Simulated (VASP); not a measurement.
# ThSb (Fm-3m) in VASP: single point with PBEsol

Aim: the single point of ThSb with PBEsol.

All numbers are computed with VASP 6.6.1; they aren't measurements. Logs are shortened: lines on timing, memory, paths and dates and some standing lists are left out, and cuts for length are marked.

## 1. The cell of the first run

Symmetry: Fm-3m, No. 225, cubic system. The conventional cell has a = 6.325 Å, b = 6.325 Å, c = 6.325 Å, α = 90.00°, β = 90.00°, γ = 90.00°. Within 4.2 Å of Th (site symmetry m-3m) lie 6 Sb at 3.16 Å. Sb (site symmetry m-3m) has 6 Th at 3.16 Å within 4.2 Å.

## 2. Single point, PBEsol

The input, POSCAR:

```
ThSb
1.0
    0.0000000000      3.1623240000      3.1623240000
    3.1623240000      0.0000000000      3.1623240000
    3.1623240000      3.1623240000      0.0000000000
Th Sb
1 1
Direct
    0.0000000000      0.0000000000      0.0000000000
    0.5000000000      0.5000000000      0.5000000000
```

The input, INCAR.step1:

```
SYSTEM = ThSb
  PREC = Accurate
  ENCUT = 400
  EDIFF = 1E-6
  ISMEAR = -1
  SIGMA = 0.1
  LREAL = .FALSE.
  LASPH = .TRUE.
  NELM = 200
  ALGO = Normal
  ISIF = 2
  LWAVE = .FALSE.
  LCHARG = .TRUE.
  LMAXMIX = 6
  GGA = PS
  NBANDS = 16
  GGA_COMPAT = .FALSE.
  NEDOS = 2001
  LORBIT = 11
```

The input, KPOINTS.step1:

```
regular mesh
0
G
  9 9 9
  0 0 0
```

The input, INCAR.step2:

```
SYSTEM = ThSb
  PREC = Accurate
  ENCUT = 400
  EDIFF = 1E-6
  ISMEAR = -5
  SIGMA = 0.1
  LREAL = .FALSE.
  LASPH = .TRUE.
  NELM = 200
  ALGO = Normal
  ISIF = 2
  LWAVE = .FALSE.
  LCHARG = .FALSE.
  LMAXMIX = 6
  GGA = PS
  LORBIT = 10
  NEDOS = 2001
  ICHARG = 11
  GGA_COMPAT = .FALSE.
```

The input, KPOINTS.step2:

```
regular mesh
0
G
  14 14 14
  0 0 0
```

Potentials or basis: VASP PAW PBE potentials, release 64 (Th, Sb).

On the command line:

```
cat potpaw_PBE.64/Th/POTCAR potpaw_PBE.64/Sb/POTCAR > POTCAR
cp INCAR.step1 INCAR
cp KPOINTS.step1 KPOINTS
mpirun -np 1 vasp_std > vasp.out
cp INCAR.step2 INCAR
cp KPOINTS.step2 KPOINTS
mpirun -np 1 vasp_std > vasp.out
```

OUTCAR:

```text
SYSTEM = ThSb
   PREC = Accurate
   ENCUT = 400
   EDIFF = 1E-6
   ISMEAR = -5
   LREAL = .FALSE.
   LASPH = .TRUE.
   NELM = 200
   ISIF = 2
   GGA = PS
   LORBIT = 10
   ICHARG = 11

 ion  position               nearest neighbor table
   1  0.000  0.000  0.000-   2 3.16   2 3.16   2 3.16   2 3.16   2 3.16   2 3.16
   2  0.500  0.500  0.500-   1 3.16   1 3.16   1 3.16   1 3.16   1 3.16   1 3.16

  LATTYP: Found a face centered cubic cell.
 ALAT       =     6.3246480000

  Lattice vectors:

 A1 = (   0.0000000000,   3.1623240000,   3.1623240000)
 A2 = (   3.1623240000,   0.0000000000,   3.1623240000)
 A3 = (   3.1623240000,   3.1623240000,   0.0000000000)

Analysis of symmetry for initial positions (statically):
=====================================================================
 Subroutine PRICEL returns:
 Original cell was already a primitive cell.

 Routine SETGRP: Setting up the symmetry group for a
 face centered cubic supercell.

 Subroutine GETGRP returns: Found 48 space group operations
 (whereof 48 operations were pure point group operations)
 out of a pool of 48 trial point group operations.

The static configuration has the point symmetry O_h .

Analysis of symmetry for dynamics (positions and initial velocities):
=====================================================================
 Subroutine PRICEL returns:
 Original cell was already a primitive cell.

 Routine SETGRP: Setting up the symmetry group for a
 face centered cubic supercell.

 Subroutine GETGRP returns: Found 48 space group operations
 (whereof 48 operations were pure point group operations)
 out of a pool of 48 trial point group operations.

The dynamic configuration has the point symmetry O_h .

 Subroutine INISYM returns: Found 48 space group operations
 (whereof 48 operations are pure point group operations),
 and found     1 'primitive' translations

----------------------------------------------------------------------------------------

                                     Primitive cell

  volume of cell :      63.2483

  direct lattice vectors                    reciprocal lattice vectors
     0.000000000  3.162324000  3.162324000    -0.158111566  0.158111566  0.158111566
     3.162324000  0.000000000  3.162324000     0.158111566 -0.158111566  0.158111566
     3.162324000  3.162324000  0.000000000     0.158111566  0.158111566 -0.158111566

  length of vectors
[... 100 lines left out ...]
   EFERMI_NEDOS =   21; number of points for ismear=-14 and -15
   IALGO  =     38    algorithm
   IMIX   =      4    mixing-type and parameters
     AMIX     =   0.40;   BMIX     =  1.00
     AMIX_MAG =   1.60;   BMIX_MAG =  1.00
  volume/ion in A,a.u.               =      31.62       213.41
  Fermi-wavevector in a.u.,A,eV,Ry     =   1.056513  1.996520 15.187086  1.116219
  Thomas-Fermi vector in A             =   2.191751
   LORBIT       =     10    0 simple, 1 ext, 2 COOP (PROOUT), +10 PAW based schemes
   GGA     = PS    functional components
   LHFCALC =     F    Hartree Fock is set to
   AEXX    =    0.0000 exact exchange contribution
   IVDW    =     0    specifies the selected vdW correction
   LEPSILON=     F    determine dielectric tensor
   LRPA    =     F    only Hartree local field effects (RPA)
 non-spin polarized calculation
 Fermi weights with tetrahedron method with Bloechl corrections
  energy-cutoff  :      400.00
  volume of cell :       63.25
 maximum number of plane-waves:      1173
 NGX is ok and might be reduce to    30

 number of electron      17.0000002 magnetization

 Free energy of the ion-electron system (eV)
  ---------------------------------------------------
  ext. energy  EPLUGINS =         0.00000000
  ---------------------------------------------------
  free energy    TOTEN  =       -14.46654323 eV

  energy without entropy =      -14.46654323  energy(sigma->0) =      -14.46654323

 E-fermi :   7.4478     XC(G=0): -10.2707

 val. band max:        7.4553447222   @ k =  -0.1429   0.0714   0.0000
 cond. band min:       7.4052633781   @ k =   0.0000   0.0000   0.0000
 fundamental gap:     -0.0500813441
 Fermi energy:         7.4478083625

 k-point     1 :       0.0000    0.0000    0.0000
  band No.  band energies     occupation
      1     -32.7868      2.00000
      2     -10.5780      2.00000
      3     -10.5780      2.00000
      4     -10.5780      2.00000
      5      -2.9848      2.00000
      6       6.3075      2.00000
      7       6.3075      2.00000
      8       6.3075      2.00000
      9       7.4053      2.00000
     10       7.4053      0.71749
     11       7.4053      0.71711
     12       8.3779      0.00000
[... 331 lines left out ...]
 k-point    24 :       0.2857    0.1429    0.0000
  band No.  band energies     occupation
      1     -32.7788      2.00000
      2     -10.8147      2.00000
      3     -10.6250      2.00000
      4     -10.6121      2.00000
      5      -2.1326      2.00000
      6       3.8922      2.00000
      7       5.2774      2.00000
      8       5.5144      2.00000
      9       6.9491      2.00000
     10       8.3446      0.00000
     11       8.4520      0.00000
     12       8.8583      0.00000

 [... further k-points ...]

------------------------ aborting loop because EDIFF is reached ----------------------------------------

  FORCE on cell =-STRESS in cart. coord.  units (eV):
  Direction    XX          YY          ZZ          XY          YZ          ZX
  --------------------------------------------------------------------------------------
  -------------------------------------------------------------------------------------
  Total       -0.5133295     -0.5133295     -0.5133295      0.0000000     -0.0000000      0.0000000
  in kB      -13.0034239    -13.0034239    -13.0034239      0.0000000     -0.0000000      0.0000000
  external PRESSURE =     -13.0034239 kB  Pullay stress =       0.0000000 kB

 VOLUME and BASIS-vectors are now :
 -----------------------------------------------------------------------------
  energy-cutoff  :      400.00
  volume of cell :       63.25
      direct lattice vectors                 reciprocal lattice vectors
     0.000000000  3.162324000  3.162324000    -0.158111566  0.158111566  0.158111566
     3.162324000  0.000000000  3.162324000     0.158111566 -0.158111566  0.158111566
     3.162324000  3.162324000  0.000000000     0.158111566  0.158111566 -0.158111566

 POSITION                                       TOTAL-FORCE (eV/Angst)
 -----------------------------------------------------------------------------------
      0.00000      0.00000      0.00000         0.000000      0.000000      0.000000
      3.16232      3.16232      3.16232        -0.000000     -0.000000     -0.000000
 -----------------------------------------------------------------------------------
    total drift:                               -0.000000      0.000000      0.000000

  FREE ENERGIE OF THE ION-ELECTRON SYSTEM (eV)
  ---------------------------------------------------
  free  energy   TOTEN  =       -14.4665432296 eV

  energy  without entropy=      -14.4665432296  energy(sigma->0) =      -14.46654323

 total charge

# of ion       s       p       d       f       tot
--------------------------------------------------
    1        2.103   5.798   1.024   0.349   9.276
    2        1.119   1.450   0.030   0.000   2.599
--------------------------------------------------
tot          3.223   7.248   1.055   0.349  11.875
```

Run time: 59 s. Hardware: 1 thread of AMD EPYC 7R13 (Zen 3), shared host; peak memory 0.19 GiB.

Results:

```
Valence electrons inside the program's atomic spheres : Th 9.28; Sb 2.60
```

Levels at points of the mesh, in eV from the Fermi level:
```tsv
k point	band 6	band 7	band 8	band 9	band 10	band 11	band 12
(0.00, 0.00, 0.00)	-1.14	-1.14	-1.14	-0.04	-0.04	-0.04	0.93
(0.50, 0.00, 0.00)	-4.96	-3.03	-3.03	0.75	1.28	1.28	1.79
(0.50, 0.50, 0.00)	-2.36	-1.79	-1.39	-1.39	1.45	1.51	1.65
```

Caveat: the PAW data sets were made with another functional, which shifts forces and pressure a little; spin-orbit coupling is left out, which moves the levels of the heavy elements; an odd number of electrons without spin polarisation forces a metal; a magnetic or distorted state may lie lower.
